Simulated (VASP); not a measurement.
# YbB2 (P6/mmm) in VASP: reference runs, part 2 of 2

VASP 6.6.1. The steps go on from the part before.

## (6) Equation of state, PBE, collinear spin, ferromagnetic start, 11.15 Å³/atom (volume scaled by 0.98)

Contents of INCAR:

```
ALGO = Normal
EDIFF = 1E-7
ENCUT = 520
GGA = PE
ISIF = 2
ISMEAR = -1
ISPIN = 2
LASPH = T
LCHARG = F
LMAXMIX = 6
LORBIT = 11
LREAL = F
LWAVE = F
MAGMOM = 1 0 0
NBANDS = 26
NELM = 120
PREC = Accurate
SIGMA = 0.05
```

Contents of KPOINTS:

```
k-points
0
Gamma
  9 9 7
```

Contents of POSCAR:

```
YbB2
1.0
    3.2284852487      0.0000000000      0.0000000000
   -1.6142426244      2.7959502411      0.0000000000
    0.0000000000      0.0000000000      3.7064556212
Yb B
1 2
Direct
    0.0000000000      0.0000000000      0.0000000000
    0.6666666667      0.3333333333      0.5000000000
    0.3333333333      0.6666666667      0.5000000000
```

Potentials or basis: VASP PAW PBE potentials, release 64 (Yb, B).

The run is started by

```bash
cat potpaw_PBE.64/Yb/POTCAR potpaw_PBE.64/B/POTCAR > POTCAR
mpirun -np 1 vasp_std > vasp.out
```

OUTCAR:

```text
EDIFF = 1E-7
   ENCUT = 520
   GGA = PE
   ISIF = 2
   ISMEAR = -1
   ISPIN = 2
   LASPH = T
   LORBIT = 11
   LREAL = F
   NELM = 120
   PREC = Accurate

 Found     48 irreducible k-points:

 Following reciprocal coordinates:
            Coordinates               Weight
  0.000000  0.000000  0.000000      1.000000
  0.111111 -0.000000  0.000000      6.000000
  0.222222 -0.000000  0.000000      6.000000
  0.333333 -0.000000  0.000000      6.000000
  0.444444 -0.000000  0.000000      6.000000
  0.111111  0.111111  0.000000      6.000000
   k-points           NKPTS =     48   k-points in BZ     NKDIM =     48   number of bands    NBANDS=     26
   number of dos      NEDOS =    301   number of ions     NIONS =      3
   total plane-waves  NPLWV =  16128
   dimension x,y,z NGX =    24 NGY =   24 NGZ =   28
   dimension x,y,z NGXF=    48 NGYF=   48 NGZF=   56
   ions per type =               1   2
   NGX,Y,Z   is equivalent  to a cutoff of  12.36, 12.36, 12.56 a.u.
   NGXF,Y,Z  is equivalent  to a cutoff of  24.72, 24.72, 25.12 a.u.
 SYSTEM =  unknown system
   PREC   = accura    normal or accurate (medium, high low for compatibility)
   ISTART =      0    job   : 0-new  1-cont  2-samecut
   ICHARG =      2    charge: 1-file 2-atom 10-const
   ISPIN  =      2    spin polarized calculation?
   LNONCOLLINEAR =      F non collinear calculations
   LSORBIT =      F    spin-orbit coupling
   LASPH  =      T    aspherical Exc in radial PAW
   ENCUT  =  520.0 eV  38.22 Ry    6.18 a.u.   6.00  6.00  6.89*2*pi/ulx,y,z
   NELM   =    120;   NELMIN=  2; NELMDL= -5     # of ELM steps
   EDIFF  = 0.1E-06   stopping-criterion for ELM
   LREAL  =      F    real-space projection
   EDIFFG = 0.1E-05   stopping-criterion for IOM
   NSW    =      0    number of steps for IOM
   IBRION =     -1    ionic relax: 0-MD 1-quasi-New 2-CG
   NFREE  =      0    steps in history (QN), initial steepest desc. (CG)
   ISIF   =      2    stress and relaxation
   ISYM   =      2    0-nonsym 1-usesym 2-fastsym
   POTIM  = 0.5000    time-step for ionic-motion
   TEBEG  =    0.0;   TEEND  =   0.0 temperature during run
   PSTRESS=    0.0 pullay stress
   NELECT =      30.0000    total number of electrons
   NUPDOWN=      -1.0000    fix difference up-down
[... 31 lines left out ...]
  ext. energy  EPLUGINS =         0.00000000
  ---------------------------------------------------
  free energy    TOTEN  =       -18.09773902 eV

  energy without entropy =      -18.06737166  energy(sigma->0) =      -18.08255534

 E-fermi :   4.1980     XC(G=0): -12.4150

 val. band max:        4.1856909415   @ k =   0.1111   0.1111   0.0000
 cond. band min:       4.2200453944   @ k =   0.4444  -0.0000   0.1429
 fundamental gap:      0.0343544529
 Fermi energy:         4.1979990410

 spin component 1

 k-point     1 :       0.0000    0.0000    0.0000
  band No.  band energies     occupation
      1     -46.6194      1.00000
      2     -18.8315      1.00000
      3     -18.4366      1.00000
      4     -18.4366      1.00000
      5      -7.0014      1.00000
      6       2.7063      1.00000
[... 163 lines left out ...]
     25      16.3837      0.00000
     26      23.0445      0.00000

 [... further k-points ...]

 spin component 2

 k-point     1 :       0.0000    0.0000    0.0000
  band No.  band energies     occupation
      1     -46.6194      1.00000
      2     -18.8316      1.00000
      3     -18.4367      1.00000
      4     -18.4367      1.00000
      5      -7.0015      1.00000
      6       2.7063      1.00000
[... 163 lines left out ...]
     25      16.3836      0.00000
     26      23.0444      0.00000

 [... further k-points ...]
[... 5 lines left out ...]
  --------------------------------------------------------------------------------------
  -------------------------------------------------------------------------------------
  Total        0.6679314      0.6679314      2.4255481     -0.0000000     -0.0000000     -0.0000000
  in kB       31.9856652     31.9856652    116.1538021     -0.0000000     -0.0000000     -0.0000000
  external PRESSURE =      60.0417108 kB  Pullay stress =       0.0000000 kB

 VOLUME and BASIS-vectors are now :
 -----------------------------------------------------------------------------
  energy-cutoff  :      520.00
  volume of cell :       33.46
      direct lattice vectors                 reciprocal lattice vectors
     3.228485249  0.000000000  0.000000000     0.309742781  0.178830078  0.000000000
    -1.614242624  2.795950241  0.000000000     0.000000000  0.357660156  0.000000000
     0.000000000  0.000000000  3.706455621     0.000000000  0.000000000  0.269799534

 POSITION                                       TOTAL-FORCE (eV/Angst)
 -----------------------------------------------------------------------------------
      0.00000      0.00000      0.00000         0.000000      0.000000      0.000000
      1.61424      0.93198      1.85323         0.000000      0.000000      0.000000
     -0.00000      1.86397      1.85323        -0.000000      0.000000      0.000000
 -----------------------------------------------------------------------------------
    total drift:                               -0.000000      0.000000     -0.000000

  FREE ENERGIE OF THE ION-ELECTRON SYSTEM (eV)
  ---------------------------------------------------
  free  energy   TOTEN  =       -18.0977390191 eV

  energy  without entropy=      -18.0673716568  energy(sigma->0) =      -18.08255534

 total charge

# of ion       s       p       d       f       tot
--------------------------------------------------
    1        2.171   6.190   0.684  13.363  22.408
    2        0.673   1.174   0.000   0.000   1.848
    3        0.673   1.174   0.000   0.000   1.848
--------------------------------------------------
tot          3.518   8.539   0.684  13.363  26.103

 magnetization (x)

# of ion       s       p       d       f       tot
--------------------------------------------------
    1       -0.000   0.000   0.000  -0.000  -0.000
    2       -0.000  -0.000   0.000   0.000  -0.000
    3       -0.000  -0.000   0.000   0.000  -0.000
--------------------------------------------------
tot         -0.000  -0.000   0.000  -0.000  -0.000
```

OSZICAR:

```text
N       E                     dE             d eps       ncg     rms          rms(c)
DAV:   1     0.151321617071E+03    0.15132E+03   -0.10110E+04  7172   0.742E+03
DAV:   2    -0.696407839032E-01   -0.15139E+03   -0.13712E+03  6594   0.685E+02
DAV:   3    -0.189108859998E+02   -0.18841E+02   -0.17977E+02  6614   0.123E+02
[... 36 lines left out ...]
DAV:  40    -0.180977368220E+02   -0.15133E-05   -0.48246E-06  9228   0.513E-02    0.302E-02
DAV:  41    -0.180977379427E+02   -0.11206E-05   -0.41327E-06  6632   0.541E-02    0.227E-02
DAV:  42    -0.180977388764E+02   -0.93374E-06   -0.10331E-05  7452   0.852E-02    0.110E-02
DAV:  43    -0.180977390088E+02   -0.13243E-06   -0.18525E-06  6928   0.323E-02    0.416E-03
DAV:  44    -0.180977390191E+02   -0.10318E-07   -0.14694E-07  4368   0.702E-03
   1 F= -.18097739E+02 E0= -.18082555E+02  d E =-.303674E-01  mag=     0.0005
```

stdout:

```text
POSCAR found type information on POSCAR YbB
 POSCAR found :  2 types and       3 ions
 scaLAPACK will be used
 LDA part: xc-table for (Slater+PW92), standard interpolation
 POSCAR, INCAR and KPOINTS ok, starting setup
 FFT: planning ... GRIDC
 FFT: planning ... GRID_SOFT
 FFT: planning ... GRID
 WAVECAR not read
 entering main loop
```

Run time: 5.3 min. Hardware: 1 thread of Intel Xeon Platinum 8375C at 2.90GHz (Ice Lake), shared host; peak memory 0.22 GiB.

What came out:

| Item | Value |
| --- | --- |
| Free energy | -18.0977 eV |
| Pressure | 6.0 GPa |
| Band gap on the k mesh | none (metal or under the smearing width) |
| Net moment | 0.00 μB per cell |
| Valence electrons inside the program's atomic spheres | Yb 22.41; B 1.85 |

Caveat: spin-orbit coupling is left out, which moves the levels of the heavy elements; without U or exact exchange the f levels are misplaced, which can close gaps and shift moments and volumes.

## (7) Equation of state, PBE, collinear spin, ferromagnetic start, 11.61 Å³/atom (volume scaled by 1.02)

Contents of INCAR:

```
PREC = Accurate
ENCUT = 520
EDIFF = 1E-7
ISMEAR = -1
SIGMA = 0.05
LREAL = False
LASPH = True
NELM = 150
ALGO = Normal
ISIF = 2
LWAVE = False
LCHARG = False
ISPIN = 2
MAGMOM = 1 0 0
LORBIT = 11
LMAXMIX = 6
GGA = PE
NBANDS = 26
```

Contents of KPOINTS:

```
regular mesh
0
Gamma
  9 9 7
```

Contents of POSCAR:

```
YbB2
1.0
    3.2718257929      0.0000000000      0.0000000000
   -1.6359128964      2.8334842534      0.0000000000
    0.0000000000      0.0000000000      3.7562126407
Yb B
1 2
Direct
    0.0000000000      0.0000000000      0.0000000000
    0.6666666667      0.3333333333      0.5000000000
    0.3333333333      0.6666666667      0.5000000000
```

The run is started by

```bash
cat potpaw_PBE.64/Yb/POTCAR potpaw_PBE.64/B/POTCAR > POTCAR
mpirun -np 1 vasp_std > vasp.out
```

Run time: 6.2 min. Hardware: 1 thread of Intel Xeon Platinum 8375C at 2.90GHz (Ice Lake), shared host; peak memory 0.22 GiB.

It converged, with:

```
Free energy                                           : -18.1218 eV
Pressure                                              : -0.4 GPa
Band gap on the k mesh                                : none (metal or under the smearing width)
Net moment                                            : 0.00 μB per cell
Valence electrons inside the program's atomic spheres : Yb 22.34; B 1.81
```

Caveat: spin-orbit coupling is left out, which moves the levels of the heavy elements; without U or exact exchange the f levels are misplaced, which can close gaps and shift moments and volumes.

## (8) Equation of state, PBE, collinear spin, ferromagnetic start, 11.84 Å³/atom (volume scaled by 1.04)

Contents of INCAR:

```
SYSTEM = YbB2
PREC = Accurate
ENCUT = 520
EDIFF = 1E-7
ISMEAR = -1
SIGMA = 0.05
LREAL = .False.
LASPH = .True.
NELM = 150
ALGO = Normal
ISIF = 2
LWAVE = .False.
LCHARG = .False.
ISPIN = 2
MAGMOM = 1 0 0
LORBIT = 11
LMAXMIX = 6
GGA = PE
NBANDS = 26
```

Contents of KPOINTS:

```
regular mesh
0
Gamma
  9 9 7
  0 0 0
```

Contents of POSCAR:

```
YbB2
1.0
    3.2930720102      0.0000000000      0.0000000000
   -1.6465360051      2.8518840173      0.0000000000
    0.0000000000      0.0000000000      3.7806043154
Yb B
1 2
Direct
    0.0000000000      0.0000000000      0.0000000000
    0.6666666667      0.3333333333      0.5000000000
    0.3333333333      0.6666666667      0.5000000000
```

The run is started by

```bash
cat potpaw_PBE.64/Yb/POTCAR potpaw_PBE.64/B/POTCAR > POTCAR
mpirun -np 1 vasp_std > vasp.out
```

It took 8.6 min on 1 thread of Intel Xeon Platinum 8375C at 2.90GHz (Ice Lake), shared host; peak memory 0.22 GiB.

The run converged. Its results:

- Free energy: -18.1148 eV
- Pressure: -3.0 GPa
- Band gap on the k mesh: none (metal or under the smearing width)
- Net moment: 0.00 μB per cell
- Valence electrons inside the program's atomic spheres: Yb 22.31; B 1.79

Caveat: spin-orbit coupling is left out, which moves the levels of the heavy elements; without U or exact exchange the f levels are misplaced, which can close gaps and shift moments and volumes.

## (9) Equation of state, PBE, collinear spin, ferromagnetic start, 12.06 Å³/atom (volume scaled by 1.06)

Contents of INCAR:

```
SYSTEM = YbB2
PREC = Accurate
ENCUT = 520
EDIFF = 1E-7
ISMEAR = -1
SIGMA = 0.05
LREAL = .FALSE.
LASPH = .TRUE.
NELM = 100
ALGO = Normal
ISIF = 2
LWAVE = .FALSE.
LCHARG = .FALSE.
ISPIN = 2
MAGMOM = 1 0 0
LORBIT = 11
LMAXMIX = 6
GGA = PE
NBANDS = 26
```

Contents of KPOINTS:

```
regular mesh
0
G
  9 9 7
  0 0 0
```

Contents of POSCAR:

```
YbB2
1.0
    3.3140475567      0.0000000000      0.0000000000
   -1.6570237784      2.8700493734      0.0000000000
    0.0000000000      0.0000000000      3.8046852469
Yb B
1 2
Direct
    0.0000000000      0.0000000000      0.0000000000
    0.6666666667      0.3333333333      0.5000000000
    0.3333333333      0.6666666667      0.5000000000
```

Potentials or basis: VASP PAW PBE potentials, release 64 (Yb, B).

The run is started by

```bash
cat potpaw_PBE.64/Yb/POTCAR potpaw_PBE.64/B/POTCAR > POTCAR
mpirun -np 1 vasp_std > vasp.out
```

Wall time 11 min (1 thread of Intel Xeon Platinum 8375C at 2.90GHz (Ice Lake), shared host); peak memory 0.24 GiB.

Results (log left out):

```yaml
Free_energy: -18.0966 eV
Pressure: -5.6 GPa
Band_gap_on_the_k_mesh: none (metal or under the smearing width)
Net_moment: -0.05 μB per cell
Site_moments: Yb -0.05; B -0.00 μB
Valence_electrons_inside_the_program's_atomic_spheres: Yb 22.29; B 1.77
```

Caveat: spin-orbit coupling is left out, which moves the levels of the heavy elements; without U or exact exchange the f levels are misplaced, which can close gaps and shift moments and volumes.

## (10) Equation of state, PBE, collinear spin, ferromagnetic start

Potentials or basis: VASP PAW PBE potentials, release 64 (Yb, B).

No new run: the results of the series are fitted here.

What came out:

```yaml
Equilibrium_volume: 11.59 Å³/atom
Bulk_modulus_at_fixed_shape_and_positions: 148 GPa
Pressure_derivative_of_the_bulk_modulus: 3.5
```

Energy against volume, from the lowest point:
```tsv
volume (Å³/atom)	energy (meV/atom)
10.697	35.65
10.925	19.16
11.152	8.01
11.380	1.77
11.608	0.00
11.835	2.32
12.063	8.39
```

Caveat: the cell was scaled at fixed shape and fractional positions, which overstates the stiffness of a crystal with free parameters, most of all of layers and chains; spin-orbit coupling is left out, which moves the levels of the heavy elements; without U or exact exchange the f levels are misplaced, which can close gaps and shift moments and volumes. The state reached can hang on the start; a lower one may exist.

## (11) Overview

| task | cell | gap on the mesh (eV) | pressure (GPa) | moment (μB) |
| --- | --- | --- | --- | --- |
| single point | atoms moved at random, drawn with an rms of 0.05 Å | none | 3.3 | 0.00 |
| single point | as given | none | 2.7 | 0.00 |
| equation of state | as given | - | - | - |

Alike in all rows: level PBE; potentials or basis VASP PAW PBE potentials, release 64 (Yb, B); spin collinear, ferromagnetic start; k mesh 9 × 9 × 7; cutoff (eV) 520; smearing fermi-dirac 0.05 eV.

Caveats: spin-orbit coupling is left out, which moves the levels of the heavy elements; without U or exact exchange the f levels are misplaced, which can close gaps and shift moments and volumes; the cell was scaled at fixed shape and fractional positions, which overstates the stiffness of a crystal with free parameters, most of all of layers and chains (some runs).

Total energies depend on the potentials used, so only differences within one code and one set of settings carry meaning.
